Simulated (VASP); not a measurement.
# CaF2 (Fluorite): exact exchange and RPA correlation, part 3 of 7

How do cheaper functionals compare with the RPA for CaF2 (Fluorite), and at what cost? The scan starts from a database cell, scaled to the smallest volume of the series. The cell is of the fluorite type, one of the forms listed for this formula. The start is a cell from a database of measured crystal structures.

VASP 6.6.1, plane waves and PAW; the level of theory is named at each step.

So far. Step 7 (Orbitals for comparison: HSE06, volume ratio 0.94): The run ends at a pressure of 8.01 GPa. Step 8 (Comparison: HSE06, volume ratio 0.94): Its energy is -8.8351 eV an atom, on a zero of its own.

### Step 9. Orbitals, volume ratio 0.97

This step: PBE; plane waves and PAW (Ca_sv_GW, F_GW) (VASP 6.6.1).

The same chain follows at a volume ratio of 0.97.

INCAR reads:

```
SYSTEM = CaF2
PREC = Accurate
ENCUT = 660
EDIFF = 1E-08
NELM = 100
ISMEAR = 0
SIGMA = 0.05
LREAL = .FALSE.
ALGO = Normal
GGA = PE
NBANDS = 18
LORBIT = 11
LWAVE = .TRUE.
LCHARG = .FALSE.
KPAR = 8
```

POSCAR reads:

```
CaF2
1.0
    0.0000000000      2.7034122552      2.7034122552
    2.7034122552      0.0000000000      2.7034122552
    2.7034122552      2.7034122552      0.0000000000
Ca F
1 2
Direct
    0.0000000000      0.0000000000      0.0000000000
    0.7500000000      0.7500000000      0.7500000000
    0.2500000000      0.2500000000      0.2500000000
```

KPOINTS reads:

```
Automatic mesh
0
Gamma
4 4 4
0 0 0
```

Potentials, in the order of the species: Ca_sv_GW and F_GW (PBE family, release 64).

Started as:

```console
> mpirun -np 8 vasp_std
```

The log of the run:

```text
[... set-up lines as in an earlier step ...]
 entering main loop
       N       E                     dE             d eps       ncg     rms          rms(c)
DAV:   1     0.368156693505E+03    0.36816E+03   -0.13883E+04   288   0.161E+03
DAV:   2     0.164134537219E+02   -0.35174E+03   -0.34174E+03   354   0.536E+02
DAV:   3    -0.241071251936E+02   -0.40521E+02   -0.39652E+02   416   0.187E+02
DAV:   4    -0.254859499899E+02   -0.13788E+01   -0.13754E+01   456   0.363E+01
[...]
DAV:  13    -0.222747679567E+02   -0.13110E-05   -0.18720E-06   366   0.131E-02    0.415E-03
DAV:  14    -0.222747681347E+02   -0.17800E-06   -0.25193E-07   402   0.498E-03    0.157E-03
DAV:  15    -0.222747681400E+02   -0.52446E-08   -0.59578E-09   298   0.671E-04
   1 F= -.22274768E+02 E0= -.22274768E+02  d E =-.730727E-24
 writing wavefunctions
```

Wall time 2.4 s (8 MPI ranks of Intel Xeon 6975P-C (Granite Rapids), shared host); peak memory 1.4 GiB.

From OUTCAR (step 9):

```text
  Total        1.1429721      1.1429721      1.1429721      0.0000000      0.0000000      0.0000000
  in kB       46.3424933     46.3424933     46.3424933      0.0000000      0.0000000      0.0000000
  external PRESSURE =      46.3424933 kB  Pullay stress =       0.0000000 kB

 POSITION                                       TOTAL-FORCE (eV/Angst)
 -----------------------------------------------------------------------------------
      0.00000      0.00000      0.00000        -0.000000      0.000000     -0.000000
      4.05512      4.05512      4.05512         0.000000      0.000000     -0.000000
      1.35171      1.35171      1.35171        -0.000000     -0.000000      0.000000
 -----------------------------------------------------------------------------------
    total drift:                                0.000000     -0.000000      0.000000

  FREE ENERGIE OF THE ION-ELECTRON SYSTEM (eV)
  ---------------------------------------------------
  free  energy   TOTEN  =       -22.2747681400 eV

  energy  without entropy=      -22.2747681400  energy(sigma->0) =      -22.27476814

[... 1 part as in an earlier step ...]

[... 2 further parts left out ...]
[key lines of the parts left out:]
E-fermi :   1.5743
```

The run ends at a pressure of 4.63 GPa.

### Step 10. Exact exchange, volume ratio 0.97

This step: Hartree-Fock energy on PBE orbitals; plane waves and PAW (Ca_sv_GW, F_GW) (VASP 6.6.1).

Exact exchange at this point.

INCAR reads:

```
SYSTEM = CaF2
PREC = Accurate
ENCUT = 660
ISMEAR = 0
SIGMA = 0.05
LREAL = .FALSE.
GGA = PE
NBANDS = 18
ALGO = Eigenval
NELM = 1
LHFCALC = .TRUE.
AEXX = 1
ALDAC = 0
AGGAC = 0
PRECFOCK = Normal
LWAVE = .FALSE.
LCHARG = .FALSE.
```

POSCAR is that of step 9.

KPOINTS is that of step 9.

The run starts from files that an earlier step left in the folder.

Started as:

```console
> mpirun -np 8 vasp_std
```

The log of the run:

```text
[banner, memory and clock lines left out]
running    8 mpi-ranks, on    1 nodes
[...]
[... a notice as in an earlier step ...]

 LDA part: xc-table for (Slater+PW92), standard interpolation
 [... a notice as in an earlier step ...]

 found WAVECAR, reading the header
  number of bands has changed, file:    18 present:    24
  trying to continue reading WAVECAR, but it might fail
 POSCAR, INCAR and KPOINTS ok, starting setup
[...]
reading WAVECAR
 random initialization beyond band           18
 the WAVECAR file was read successfully
 initial charge from wavefunction
 entering main loop
       N       E                     dE             d eps       ncg     rms          rms(c)
EIG:   1    -0.418959084109E+02   -0.41896E+02    0.00000E+00     0   0.000E+00
   1 F= -.41895908E+02 E0= -.41895908E+02  d E =-.140694E-36
```

It took 21 s on 8 MPI ranks; peak memory 1.1 GiB.

From OUTCAR (step 10):

```text
 POSITION                                       TOTAL-FORCE (eV/Angst)
 -----------------------------------------------------------------------------------
      0.00000      0.00000      0.00000        -0.000000     -0.000000     -0.000000
      4.05512      4.05512      4.05512         0.000000      0.000000      0.000000
      1.35171      1.35171      1.35171        -0.000000     -0.000000     -0.000000
 -----------------------------------------------------------------------------------
    total drift:                                0.000000     -0.000000      0.000000

  FREE ENERGIE OF THE ION-ELECTRON SYSTEM (eV)
  ---------------------------------------------------
  free  energy   TOTEN  =       -41.8959084109 eV

  energy  without entropy=      -41.8959084109  energy(sigma->0) =      -41.89590841

[... 2 parts as in an earlier step ...]

[... 1 further part left out ...]
[key lines of the parts left out:]
E-fermi :   1.6667
```

The Hartree-Fock energy on these orbitals is -13.9653 eV an atom.

### Step 11. Empty bands, volume ratio 0.97

This step: PBE; plane waves and PAW (Ca_sv_GW, F_GW) (VASP 6.6.1).

The empty bands are made again, for the run that follows.

INCAR reads:

```
SYSTEM = CaF2
PREC = Accurate
ENCUT = 660
ISMEAR = 0
SIGMA = 0.05
LREAL = .FALSE.
GGA = PE
NBANDS = 1536
ALGO = Exact
NELM = 1
LWAVE = .TRUE.
LCHARG = .FALSE.
LOPTICS = .TRUE.
NEDOS = 1000
CSHIFT = 0.1
```

POSCAR is that of step 10.

KPOINTS is that of step 10.

Started as:

```console
> mpirun -np 8 vasp_std
```

The log of the run:

```text
[banner, memory and clock lines left out]
running    8 mpi-ranks, on    1 nodes
[...]
[... a notice as in an earlier step ...]

 LDA part: xc-table for (Slater+PW92), standard interpolation
 found WAVECAR, reading the header
  number of bands has changed, file:    18 present:  1536
  trying to continue reading WAVECAR, but it might fail
 POSCAR, INCAR and KPOINTS ok, starting setup
[...]
reading WAVECAR
 random initialization beyond band           18
 the WAVECAR file was read successfully
 initial charge from wavefunction
 entering main loop
       N       E                     dE             d eps       ncg     rms          rms(c)
DIA:   1    -0.222747681380E+02   -0.22275E+02    0.00000E+00     0   0.000E+00
   1 F= -.22274768E+02 E0= -.22274768E+02  d E =-.165419E-39
 writing wavefunctions
 optical routines
 imaginary and real dielectric function
 recalculating local potential from charge density
 direction            1
 direction            2
 direction            3
```

Elapsed: 9.6 s, on 8 MPI ranks; peak memory 1.8 GiB; 73 s of CPU time.

From OUTCAR (step 11):

```text
  Total        1.1428085      1.1428085      1.1428085      0.0000000      0.0000000     -0.0000000
  in kB       46.3358566     46.3358566     46.3358566      0.0000000      0.0000000     -0.0000000
  external PRESSURE =      46.3358566 kB  Pullay stress =       0.0000000 kB

  FREE ENERGIE OF THE ION-ELECTRON SYSTEM (eV)
  ---------------------------------------------------
  free  energy   TOTEN  =       -22.2747681380 eV

  energy  without entropy=      -22.2747681380  energy(sigma->0) =      -22.27476814

[... 2 parts as in an earlier step ...]

[... 2 further parts left out ...]
[key lines of the parts left out:]
E-fermi :   1.6854
```

WAVECAR now holds 1536 bands for 24 electrons.

### Step 12. RPA correlation, volume ratio 0.97

This step: RPA correlation on PBE orbitals; plane waves and PAW (Ca_sv_GW, F_GW) (VASP 6.6.1).

RPA correlation at this point.

INCAR reads:

```
SYSTEM = CaF2
PREC = Accurate
ENCUT = 660
ISMEAR = 0
SIGMA = 0.05
LREAL = .FALSE.
GGA = PE
NBANDS = 1536
ALGO = ACFDT
ENCUTGW = 200
NOMEGA = 12
PRECFOCK = Fast
LWAVE = .FALSE.
LCHARG = .FALSE.
```

POSCAR is that of step 11.

KPOINTS is that of step 11.

Started as:

```console
> mpirun -np 8 vasp_std
```

The log of the run:

```text
[banner, memory and clock lines left out]
running    8 mpi-ranks, on    1 nodes
[...]
[... a notice as in an earlier step ...]

 LDA part: xc-table for (Slater+PW92), standard interpolation
 found WAVECAR, reading the header
 POSCAR, INCAR and KPOINTS ok, starting setup
[...]
reading WAVECAR
 the WAVECAR file was read successfully
 initial charge from wavefunction
 available memory per node:     33.96 GB, setting MAXMEM to     34777

 The Fermi energy was updated, please check that it is located mid-gap
 values below the HOMO (VB) or above the LUMO (CB) will cause erroneous energies
 E-fermi :   4.9611

 the WAVEDER file was read successfully
 set NWRITE>2 for more details about minimax calculation
 number of imaginary grid points requested:      12
 number of distinct grids requested:  1
 quadrature errors minimized for energies in [ 0.747E+01, 0.690E+03 ]
 bosonic grid (T=0, re) determined with error: 0.9670E-09
 bosonic grid (re): 0.9670E-09
[...]
NQ=   2    0.2500    0.0000    0.0000,
|.........|.........|.........|.........
 performed      28012000 updates of chi_q(r,r)
 total number of BLAS operations      15032.60 Gflops
NQ=   3    0.5000    0.0000    0.0000,
|.........|.........|.........|.........
 performed      42018000 updates of chi_q(r,r)
 total number of BLAS operations      22960.68 Gflops
NQ=   4    0.2500    0.2500    0.0000,
|.........|.........|.........|.........
 performed      56024000 updates of chi_q(r,r)
 total number of BLAS operations      30419.05 Gflops
NQ=   5    0.5000    0.2500    0.0000,
|.........|.........|.........|.........
 performed      70030000 updates of chi_q(r,r)
 total number of BLAS operations      37591.14 Gflops
NQ=   6   -0.2500    0.2500    0.0000,
|.........|.........|.........|.........
 performed      84036000 updates of chi_q(r,r)
 total number of BLAS operations      44934.32 Gflops
NQ=   7    0.5000    0.5000    0.0000,
|.........|.........|.........|.........
 performed      98042000 updates of chi_q(r,r)
 total number of BLAS operations      52163.22 Gflops
NQ=   8   -0.2500    0.5000    0.2500,
|.........|.........|.........|.........
 performed     112048000 updates of chi_q(r,r)
 total number of BLAS operations      59278.73 Gflops
 entering main loop
```

Elapsed: 4 min, on 8 MPI ranks; peak memory 4 GiB; 31 min of CPU time.

From OUTCAR (step 12):

```text
      cutoff energy     smooth cutoff   RPA   correlation   Hartree contr. to MP2
---------------------------------------------------------------------------------
            200.000           160.000      -26.2184186091      -38.8335201810
            190.476           152.381      -25.6863434594      -38.0965071427
            181.406           145.125      -25.1430759716      -37.3331533299
            172.768           138.214      -24.5779743426      -36.5285346619
            164.541           131.632      -24.0072352694      -35.7053949198
            156.705           125.364      -23.4229870922      -34.8518886241
            149.243           119.394      -22.8216501670      -33.9631884356
            142.136           113.709      -22.2189876062      -33.0621437639
  linear regression

[... 2 parts as in an earlier step ...]

[... 2 further parts left out ...]
[key lines of the parts left out:]
E-fermi :   4.9611
```

Extrapolated by the program to an infinite response cutoff, the correlation energy is -10.698 eV an atom, +6 meV against the point before. With exact exchange the total is -24.6634 eV an atom.

### Step 13. Comparison: r2SCAN, volume ratio 0.97

This step: r2SCAN; plane waves and PAW (Ca_sv_GW, F_GW) (VASP 6.6.1).

The comparison at this point.

INCAR reads:

```
SYSTEM = CaF2
PREC = Accurate
ENCUT = 660
EDIFF = 1E-06
NELM = 100
ISMEAR = 0
SIGMA = 0.05
LREAL = .FALSE.
ALGO = Normal
METAGGA = R2SCAN
LASPH = .TRUE.
NBANDS = 18
LWAVE = .FALSE.
LCHARG = .FALSE.
KPAR = 8
```

POSCAR is that of step 12.

KPOINTS is that of step 12.

Started as:

```console
> mpirun -np 8 vasp_std
```

The log of the run:

```text
[banner, memory and clock lines left out]
running    8 mpi-ranks, on    1 nodes
[...]
[... a notice as in an earlier step ...]

 [... a notice as in an earlier step ...]

 LDA part: xc-table for (None), standard interpolation
 POSCAR, INCAR and KPOINTS ok, starting setup
[...]
entering main loop
       N       E                     dE             d eps       ncg     rms          rms(c)
DAV:   1     0.356074205805E+03    0.35607E+03   -0.14118E+04   288   0.163E+03
DAV:   2    -0.656259422059E+01   -0.36264E+03   -0.35246E+03   404   0.555E+02
DAV:   3    -0.432350915167E+02   -0.36672E+02   -0.35999E+02   418   0.190E+02
DAV:   4    -0.441490082245E+02   -0.91392E+00   -0.91255E+00   456   0.325E+01
[...]
DAV:  14    -0.309390650673E+02    0.29168E-05   -0.23404E-05   422   0.531E-02    0.196E-02
DAV:  15    -0.309390646798E+02    0.38751E-06   -0.16432E-05   480   0.412E-02    0.140E-02
DAV:  16    -0.309390642946E+02    0.38516E-06   -0.20050E-06   228   0.148E-02
   1 F= -.30939064E+02 E0= -.30939064E+02  d E =-.205926E-15
```

Run time: 11 s. Hardware: 8 MPI ranks; peak memory 1.5 GiB; 83 s of CPU time.

From OUTCAR (step 13):

```text
  Total        0.3077002      0.3077002      0.3077002     -0.0000000      0.0000000     -0.0000000
  in kB       12.4758889     12.4758889     12.4758889     -0.0000000      0.0000000     -0.0000000
  external PRESSURE =      12.4758889 kB  Pullay stress =       0.0000000 kB

 POSITION                                       TOTAL-FORCE (eV/Angst)
 -----------------------------------------------------------------------------------
      0.00000      0.00000      0.00000        -0.000000     -0.000000     -0.000000
      4.05512      4.05512      4.05512        -0.000000      0.000000     -0.000000
      1.35171      1.35171      1.35171         0.000000     -0.000000      0.000000
 -----------------------------------------------------------------------------------
    total drift:                                0.000000     -0.000000      0.000000

  FREE ENERGIE OF THE ION-ELECTRON SYSTEM (eV)
  ---------------------------------------------------
  free  energy   TOTEN  =       -30.9390642946 eV

  energy  without entropy=      -30.9390642946  energy(sigma->0) =      -30.93906429

[... 2 parts as in an earlier step ...]

[... 1 further part left out ...]
[key lines of the parts left out:]
E-fermi :   0.9130
```

Its energy is -10.3130 eV an atom, on a zero of its own.

### Step 14. Orbitals for comparison: HSE06, volume ratio 0.97

This step: PBE; plane waves and PAW (Ca_sv_GW, F_GW) (VASP 6.6.1).

Starting orbitals, as before.

INCAR reads:

```
SYSTEM = CaF2
PREC = Accurate
ENCUT = 660
EDIFF = 1E-05
NELM = 100
ISMEAR = 0
SIGMA = 0.05
LREAL = .FALSE.
ALGO = Normal
GGA = PE
NBANDS = 18
LORBIT = 11
LWAVE = .TRUE.
LCHARG = .FALSE.
KPAR = 8
```

POSCAR is that of step 13.

KPOINTS is that of step 13.

Started as:

```console
> mpirun -np 8 vasp_std
```

The log of the run:

```text
[... set-up lines as in an earlier step ...]
 entering main loop
       N       E                     dE             d eps       ncg     rms          rms(c)
[... 11 cycles as in an earlier step ...]
DAV:  12    -0.222747666173E+02   -0.37502E-05   -0.17530E-05   342   0.421E-02
   1 F= -.22274767E+02 E0= -.22274767E+02  d E =-.122946E-23
 writing wavefunctions
```

Run time: 3 s. Hardware: 8 MPI ranks; peak memory 1.4 GiB.

OUTCAR, selected parts (step 14):

```text
  Total        1.1534233      1.1534233      1.1534233      0.0000000      0.0000000      0.0000000
  in kB       46.7662415     46.7662415     46.7662415      0.0000000      0.0000000      0.0000000
  external PRESSURE =      46.7662415 kB  Pullay stress =       0.0000000 kB

 POSITION                                       TOTAL-FORCE (eV/Angst)
 -----------------------------------------------------------------------------------
      0.00000      0.00000      0.00000         0.000000      0.000000      0.000000
      4.05512      4.05512      4.05512        -0.000000     -0.000000      0.000000
      1.35171      1.35171      1.35171         0.000000     -0.000000     -0.000000
 -----------------------------------------------------------------------------------
    total drift:                                0.000000     -0.000000      0.000000

  FREE ENERGIE OF THE ION-ELECTRON SYSTEM (eV)
  ---------------------------------------------------
  free  energy   TOTEN  =       -22.2747666173 eV

  energy  without entropy=      -22.2747666173  energy(sigma->0) =      -22.27476662

[... 2 parts as in an earlier step ...]

[... 1 further part left out ...]
[key lines of the parts left out:]
E-fermi :   1.5720
```

The run ends at a pressure of 4.68 GPa.

### Step 15. Comparison: HSE06, volume ratio 0.97

This step: HSE06; plane waves and PAW (Ca_sv_GW, F_GW) (VASP 6.6.1).

The comparison at this point.

INCAR reads:

```
SYSTEM = CaF2
PREC = Accurate
ENCUT = 660
EDIFF = 1E-06
NELM = 100
ISMEAR = 0
SIGMA = 0.05
LREAL = .FALSE.
ALGO = Normal
LHFCALC = .TRUE.
AEXX = 0.25
GGA = PE
HFSCREEN = 0.2
LASPH = .TRUE.
NBANDS = 18
PRECFOCK = Fast
LWAVE = .FALSE.
LCHARG = .FALSE.
KPAR = 8
```

POSCAR is that of step 14.

KPOINTS is that of step 14.

The run starts from files that an earlier step left in the folder.

Started as:

```console
> mpirun -np 8 vasp_std
```

The log of the run:

```text
[... set-up lines as in an earlier step ...]
 entering main loop
       N       E                     dE             d eps       ncg     rms          rms(c)
DAV:   1    -0.265496814421E+02   -0.26550E+02   -0.51787E-01   440   0.117E+01    0.147E+00
DAV:   2    -0.265420530397E+02    0.76284E-02   -0.28308E-02   400   0.190E+00    0.586E-01
DAV:   3    -0.265402434129E+02    0.18096E-02   -0.10109E-02   434   0.901E-01    0.327E-01
DAV:   4    -0.265398894011E+02    0.35401E-03   -0.54018E-04   460   0.259E-01    0.209E-01
[...]
DAV:   8    -0.265396223796E+02    0.45773E-05   -0.28926E-06   378   0.205E-02    0.212E-02
DAV:   9    -0.265396213300E+02    0.10496E-05   -0.11497E-06   306   0.141E-02    0.121E-02
DAV:  10    -0.265396211952E+02    0.13479E-06   -0.41178E-07   230   0.112E-02
   1 F= -.26539621E+02 E0= -.26539621E+02  d E =-.331542E-13
```

It took 36 s on 8 MPI ranks; peak memory 2.2 GiB.

OUTCAR, selected parts (step 15):

```text
 POSITION                                       TOTAL-FORCE (eV/Angst)
 -----------------------------------------------------------------------------------
      0.00000      0.00000      0.00000         0.000000      0.000000      0.000000
      4.05512      4.05512      4.05512         0.000000      0.000000      0.000000
      1.35171      1.35171      1.35171        -0.000000     -0.000000     -0.000000
 -----------------------------------------------------------------------------------
    total drift:                               -0.000000     -0.000002     -0.000001

  FREE ENERGIE OF THE ION-ELECTRON SYSTEM (eV)
  ---------------------------------------------------
  free  energy   TOTEN  =       -26.5396211952 eV

  energy  without entropy=      -26.5396211952  energy(sigma->0) =      -26.53962120

[... 2 parts as in an earlier step ...]

[... 1 further part left out ...]
[key lines of the parts left out:]
E-fermi :  -0.1591
```

Its energy is -8.8465 eV an atom, on a zero of its own.

[end of part 3 of 7]

[Lines on the potential files, build, host, timing and source positions are cut from VASP's logs without a mark.]

[Logs are printed without paths, hosts, clocks, repeated set-up lines and the standing remarks that a program may print on its own settings, such as how far it seeks lower states.]

[Hosts, paths, dates, database ids (printed as entryN), source tags and the programs' standing remarks are cut or masked in the printed files.]

[Pressures printed for these runs are not shown converged in the cutoff: they can be off by several GPa and have the wrong sign.]
